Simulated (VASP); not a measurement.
# CdAg (Cmmm) in VASP: single point with PBEsol

Aim: the single point of CdAg with PBEsol.

Everything below comes from runs of VASP 6.6.1. Logs are shortened: lines on timing, memory, paths and dates and some standing lists are left out, and cuts for length are marked.

### 1 Starting point

Symmetry: Cmmm, No. 65, orthorhombic system. The conventional cell has a = 3.361 Å, b = 4.799 Å, c = 4.693 Å, α = 90.00°, β = 90.00°, γ = 90.00°. Cd (site symmetry mmm) has 4 Ag at 2.89 Å and 4 Cd at 2.93 Å as nearest neighbours. Ag (site symmetry mmm) is surrounded by 4 Cd at 2.89 Å and 4 Ag at 2.93 Å.

The cell comes from a database or a generator and needn't be the stable form of this composition.

### 2 Single point, PBEsol

Input file INCAR:

```
SYSTEM = CdAg
ALGO = Fast
EDIFF = 1E-6
ENCUT = 520
GGA = PS
ISIF = 2
ISMEAR = 0
LASPH = .True.
LCHARG = .False.
LREAL = .False.
LWAVE = .False.
NBANDS = 18
NELM = 100
PREC = Accurate
SIGMA = 0.15
```

Input file KPOINTS:

```
k-points
0
Gamma
  18 18 10
  0 0 0
```

Input file POSCAR:

```
CdAg
1.0
    1.6806216000     -2.3992788700      0.0000000000
    1.6806216000      2.3992788700      0.0000000000
    0.0000000000      0.0000000000      4.6933522600
Cd Ag
1 1
Direct
    0.5000000000      0.5000000000      0.5000000000
    0.0000000000      0.0000000000      0.0000000000
```

Potentials or basis: VASP PAW PBE potentials, release 64 (Cd, Ag).

Run with:

```console
$ cat potpaw_PBE.64/Cd/POTCAR potpaw_PBE.64/Ag/POTCAR > POTCAR
$ mpirun -np 1 vasp_std > vasp.out
```

OUTCAR:

```text
SYSTEM = CdAg
   EDIFF = 1E-6
   ENCUT = 520
   GGA = PS
   ISIF = 2
   ISMEAR = 0
   LASPH = .True.
   LREAL = .False.
   NELM = 100
   PREC = Accurate

 ion  position               nearest neighbor table
   1  0.500  0.500  0.500-   2 2.89   2 2.89   2 2.89   2 2.89   2 3.36   2 3.36   2 3.36   2 3.36

   2  0.000  0.000  0.000-   1 2.89   1 2.89   1 2.89   1 2.89   1 3.36   1 3.36   1 3.36   1 3.36

  LATTYP: Found a base centered orthorhombic cell.
 ALAT       =     3.3612432000
 B/A-ratio  =     1.4276139674
 C/A-ratio  =     1.3963143934

  Lattice vectors:

 A1 = (   1.6806216000,  -2.3992788700,   0.0000000000)
 A2 = (   1.6806216000,   2.3992788700,   0.0000000000)
 A3 = (   0.0000000000,   0.0000000000,   4.6933522600)

Analysis of symmetry for initial positions (statically):
=====================================================================
 Subroutine PRICEL returns:
 Original cell was already a primitive cell.

 Routine SETGRP: Setting up the symmetry group for a
 base centered orthorhombic supercell.

 Subroutine GETGRP returns: Found  8 space group operations
 (whereof  8 operations were pure point group operations)
 out of a pool of  8 trial point group operations.

The static configuration has the point symmetry D_2h.

Analysis of symmetry for dynamics (positions and initial velocities):
=====================================================================
 Subroutine PRICEL returns:
 Original cell was already a primitive cell.

 Routine SETGRP: Setting up the symmetry group for a
 base centered orthorhombic supercell.

 Subroutine GETGRP returns: Found  8 space group operations
 (whereof  8 operations were pure point group operations)
 out of a pool of  8 trial point group operations.

The dynamic configuration has the point symmetry D_2h.

 Subroutine INISYM returns: Found  8 space group operations
 (whereof  8 operations are pure point group operations),
 and found     1 'primitive' translations

----------------------------------------------------------------------------------------

                                     Primitive cell

  volume of cell :      37.8498

  direct lattice vectors                    reciprocal lattice vectors
     1.680621600 -2.399278870  0.000000000     0.297508969 -0.208395950  0.000000000
     1.680621600  2.399278870  0.000000000     0.297508969  0.208395950  0.000000000
     0.000000000  0.000000000  4.693352260     0.000000000  0.000000000  0.213067323

  length of vectors
     2.929339185  2.929339185  4.693352260     0.363236092  0.363236092  0.213067323

  position of ions in fractional coordinates (direct lattice)
     0.500000000  0.500000000  0.500000000
     0.000000000  0.000000000  0.000000000

  ion indices of the primitive-cell ions
   primitive index   ion index
                 1           1
                 2           2

----------------------------------------------------------------------------------------

 KPOINTS: k-points

Automatic generation of k-mesh.
 Grid dimensions read from file:
 generate k-points for:   18   18   10

 Generating k-lattice:

  Cartesian coordinates                     Fractional coordinates (reciprocal lattice)
     0.016528276 -0.011577553  0.000000000     0.055555556  0.000000000  0.000000000
     0.016528276  0.011577553  0.000000000     0.000000000  0.055555556  0.000000000
     0.000000000  0.000000000  0.021306732     0.000000000  0.000000000  0.100000000

  Length of vectors
     0.020179783  0.020179783  0.021306732

  Shift w.r.t. Gamma in fractional coordinates (k-lattice)
     0.000000000  0.000000000  0.000000000

 Subroutine IBZKPT returns following result:
 ===========================================

 Found    546 irreducible k-points:

 Following reciprocal coordinates:
            Coordinates               Weight
  0.000000  0.000000  0.000000      1.000000
  0.055556 -0.000000  0.000000      4.000000
  0.111111 -0.000000  0.000000      4.000000
  0.166667  0.000000  0.000000      4.000000
  0.222222  0.000000  0.000000      4.000000
  0.277778  0.000000  0.000000      4.000000
[... 16 lines left out ...]
 -0.277778  0.055556  0.000000      4.000000
 -0.222222  0.055556  0.000000      4.000000
 [... further k-points ...]
   k-points           NKPTS =    546   k-points in BZ     NKDIM =    546   number of bands    NBANDS=     18
   number of dos      NEDOS =    301   number of ions     NIONS =      2
   total plane-waves  NPLWV =  20736
   dimension x,y,z NGX =    24 NGY =   24 NGZ =   36
   dimension x,y,z NGXF=    48 NGYF=   48 NGZF=   72
   ions per type =               1   1
   NGX,Y,Z   is equivalent  to a cutoff of  13.62, 13.62, 12.75 a.u.
   NGXF,Y,Z  is equivalent  to a cutoff of  27.24, 27.24, 25.50 a.u.
 SYSTEM =  CdAg
   PREC   = accura    normal or accurate (medium, high low for compatibility)
   ISTART =      0    job   : 0-new  1-cont  2-samecut
   ICHARG =      2    charge: 1-file 2-atom 10-const
   ISPIN  =      1    spin polarized calculation?
   LNONCOLLINEAR =      F non collinear calculations
   LSORBIT =      F    spin-orbit coupling
   LASPH  =      T    aspherical Exc in radial PAW
   ENCUT  =  520.0 eV  38.22 Ry    6.18 a.u.   5.45  5.45  8.73*2*pi/ulx,y,z
   NELM   =    100;   NELMIN=  2; NELMDL= -5     # of ELM steps
   EDIFF  = 0.1E-05   stopping-criterion for ELM
   LREAL  =      F    real-space projection
[... 7 lines left out ...]
   TEBEG  =    0.0;   TEEND  =   0.0 temperature during run
   PSTRESS=    0.0 pullay stress
   NELECT =      23.0000    total number of electrons
   NUPDOWN=      -1.0000    fix difference up-down
   EMIN   =  10.00;   EMAX   =-10.00  energy-range for DOS
   EFERMI =   0.00;   METHOD = LEGACY
   ISMEAR =     0;   SIGMA  =   0.15  broadening in eV -4-tet -1-fermi 0-gaus
   EFERMI_NEDOS =   21; number of points for ismear=-14 and -15
   IALGO  =     68    algorithm
   IMIX   =      4    mixing-type and parameters
     AMIX     =   0.40;   BMIX     =  1.00
     AMIX_MAG =   1.60;   BMIX_MAG =  1.00
  volume/ion in A,a.u.               =      18.92       127.71
  Fermi-wavevector in a.u.,A,eV,Ry     =   1.386637  2.620364 26.160774  1.922763
  Thomas-Fermi vector in A             =   2.510934
   LORBIT       =      0    0 simple, 1 ext, 2 COOP (PROOUT), +10 PAW based schemes
   GGA     = PS    functional components
   LHFCALC =     F    Hartree Fock is set to
   AEXX    =    0.0000 exact exchange contribution
   IVDW    =     0    specifies the selected vdW correction
   LEPSILON=     F    determine dielectric tensor
   LRPA    =     F    only Hartree local field effects (RPA)
 non-spin polarized calculation
 RMM-DIIS sequential band-by-band and
 Gauss-broadening in eV      SIGMA  =   0.15
  energy-cutoff  :      520.00
  volume of cell :       37.85
 maximum number of plane-waves:      1049
 NGX is ok and might be reduce to    24
   NGX = 11   NGY = 11   NGZ = 17

 number of electron      23.0000000 magnetization

 Free energy of the ion-electron system (eV)
  ---------------------------------------------------
  ext. energy  EPLUGINS =         0.00000000
  ---------------------------------------------------
  free energy    TOTEN  =        -4.56687476 eV

  energy without entropy =       -4.56137983  energy(sigma->0) =       -4.56412729

 E-fermi :   5.4005     XC(G=0): -11.8829

 val. band max:        5.3894375218   @ k =   0.3889   0.1111   0.3000
 cond. band min:       5.4029199506   @ k =   0.5000   0.2222   0.5000
 fundamental gap:      0.0134824288
 Fermi energy:         5.4004580093

 k-point     1 :       0.0000    0.0000    0.0000
  band No.  band energies     occupation
      1      -4.1896      2.00000
      2      -4.1399      2.00000
      3      -3.3242      2.00000
      4      -3.2846      2.00000
      5      -3.2320      2.00000
      6      -3.0159      2.00000
[... 10 lines left out ...]
     17      21.9989      0.00000
     18      22.2032      0.00000

 k-point     2 :       0.0556   -0.0000    0.0000
  band No.  band energies     occupation
      1      -4.1688      2.00000
      2      -4.1203      2.00000
      3      -3.3347      2.00000
      4      -3.2691      2.00000
      5      -3.1866      2.00000
      6      -3.0289      2.00000
[... 10 lines left out ...]
     17      21.9079      0.00000
     18      22.3142      0.00000

 k-point     3 :       0.1111   -0.0000    0.0000
  band No.  band energies     occupation
      1      -4.1570      2.00000
      2      -4.0236      2.00000
      3      -3.3700      2.00000
      4      -3.2576      2.00000
      5      -3.0601      2.00000
      6      -3.0076      2.00000
[... 10 lines left out ...]
     17      21.3396      0.00000
     18      22.4326      0.00000

 k-point     4 :       0.1667    0.0000    0.0000
  band No.  band energies     occupation
      1      -4.1612      2.00000
      2      -3.8751      2.00000
      3      -3.4365      2.00000
      4      -3.2390      2.00000
      5      -3.0926      2.00000
      6      -2.6883      2.00000
[... 10 lines left out ...]
     17      20.2357      0.00000
     18      21.7131      0.00000

 k-point     5 :       0.2222    0.0000    0.0000
  band No.  band energies     occupation
      1      -4.1790      2.00000
      2      -3.7131      2.00000
      3      -3.5312      2.00000
      4      -3.2004      2.00000
      5      -3.1145      2.00000
      6      -2.2316      2.00000
[... 10 lines left out ...]
     17      18.6730      0.00000
     18      20.5747      0.00000

 k-point     6 :       0.2778    0.0000    0.0000
  band No.  band energies     occupation
      1      -4.2095      2.00000
      2      -3.6387      2.00000
      3      -3.5640      2.00000
      4      -3.1371      2.00000
      5      -3.1259      2.00000
      6      -1.6602      2.00000
[... 10 lines left out ...]
     17      17.0244      0.00000
     18      19.6089      0.00000

 k-point     7 :       0.3333    0.0000    0.0000
  band No.  band energies     occupation
      1      -4.2468      2.00000
      2      -3.7411      2.00000
      3      -3.4448      2.00000
      4      -3.1307      2.00000
      5      -3.0545      2.00000
      6      -1.0404      2.00000
[... 10 lines left out ...]
     17      16.7489      0.00000
     18      18.7918      0.00000

 k-point     8 :       0.3889    0.0000    0.0000
  band No.  band energies     occupation
      1      -4.2820      2.00000
      2      -3.8239      2.00000
      3      -3.3615      2.00000
      4      -3.1321      2.00000
      5      -2.9709      2.00000
      6      -0.5572      2.00000
[... 10 lines left out ...]
     17      16.7457      0.00000
     18      18.1310      0.00000
[... 229 lines left out ...]
     17      15.5568      0.00000
     18      18.6781      0.00000

 k-point    20 :      -0.4444    0.0556    0.0000
  band No.  band energies     occupation
      1      -4.2590      2.00000
      2      -3.8699      2.00000
      3      -3.3442      2.00000
      4      -3.1596      2.00000
      5      -2.9630      2.00000
      6      -0.3659      2.00000
[... 10 lines left out ...]
     17      16.0111      0.00000
     18      18.5898      0.00000

 k-point    21 :      -0.3889    0.0556    0.0000
  band No.  band energies     occupation
      1      -4.2247      2.00000
      2      -3.8129      2.00000
      3      -3.4059      2.00000
      4      -3.1600      2.00000
      5      -3.0405      2.00000
      6      -0.5923      2.00000
[... 10 lines left out ...]
     17      16.5990      0.00000
     18      18.5912      0.00000

 k-point    22 :      -0.3333    0.0556    0.0000
  band No.  band energies     occupation
      1      -4.1825      2.00000
      2      -3.7267      2.00000
      3      -3.4896      2.00000
      4      -3.1595      2.00000
      5      -3.1417      2.00000
      6      -1.1647      2.00000
[... 10 lines left out ...]
     17      17.3072      0.00000
     18      18.6126      0.00000

 k-point    23 :      -0.2778    0.0556    0.0000
  band No.  band energies     occupation
      1      -4.1429      2.00000
      2      -3.6214      2.00000
      3      -3.5966      2.00000
      4      -3.2406      2.00000
      5      -3.1563      2.00000
      6      -1.7881      2.00000
[... 10 lines left out ...]
     17      18.0746      0.00000
     18      18.6341      0.00000

 k-point    24 :      -0.2222    0.0556    0.0000
  band No.  band energies     occupation
      1      -4.1166      2.00000
      2      -3.7296      2.00000
      3      -3.5119      2.00000
      4      -3.3093      2.00000
      5      -3.1466      2.00000
      6      -2.3321      2.00000
[... 10 lines left out ...]
     17      18.9541      0.00000
     18      19.6752      0.00000

 [... further k-points ...]

------------------------ aborting loop because EDIFF is reached ----------------------------------------

  FORCE on cell =-STRESS in cart. coord.  units (eV):
  Direction    XX          YY          ZZ          XY          YZ          ZX
  --------------------------------------------------------------------------------------
  -------------------------------------------------------------------------------------
  Total       -0.6206549     -0.8183201     -0.7183198     -0.0000000      0.0000000      0.0000000
  in kB      -26.2722320    -34.6393692    -30.4063710     -0.0000000      0.0000000      0.0000000
  external PRESSURE =     -30.4393241 kB  Pullay stress =       0.0000000 kB

 VOLUME and BASIS-vectors are now :
 -----------------------------------------------------------------------------
  energy-cutoff  :      520.00
  volume of cell :       37.85
      direct lattice vectors                 reciprocal lattice vectors
     1.680621600 -2.399278870  0.000000000     0.297508969 -0.208395950  0.000000000
     1.680621600  2.399278870  0.000000000     0.297508969  0.208395950  0.000000000
     0.000000000  0.000000000  4.693352260     0.000000000  0.000000000  0.213067323

 POSITION                                       TOTAL-FORCE (eV/Angst)
 -----------------------------------------------------------------------------------
      1.68062      0.00000      2.34668         0.000000      0.000000      0.000000
      0.00000      0.00000      0.00000        -0.000000      0.000000      0.000000
 -----------------------------------------------------------------------------------
    total drift:                                0.000000      0.000000     -0.000000

  FREE ENERGIE OF THE ION-ELECTRON SYSTEM (eV)
  ---------------------------------------------------
  free  energy   TOTEN  =        -4.5668747595 eV

  energy  without entropy=       -4.5613798280  energy(sigma->0) =       -4.56412729
```

Wall time 2.3 min (1 thread of Intel Xeon Platinum 8488C (Sapphire Rapids), shared host); peak memory 0.48 GiB.

What came out:

```yaml
Free_energy: -4.5669 eV
Pressure: -3.0 GPa
Band_gap_on_the_k_mesh: none (metal or under the smearing width)
```

Stress tensor (GPa, compression positive):
```
-2.63  0.00  0.00
 0.00 -3.46  0.00
 0.00  0.00 -3.04
```

Caveat: the PAW data sets were made with another functional, which shifts forces and pressure a little.
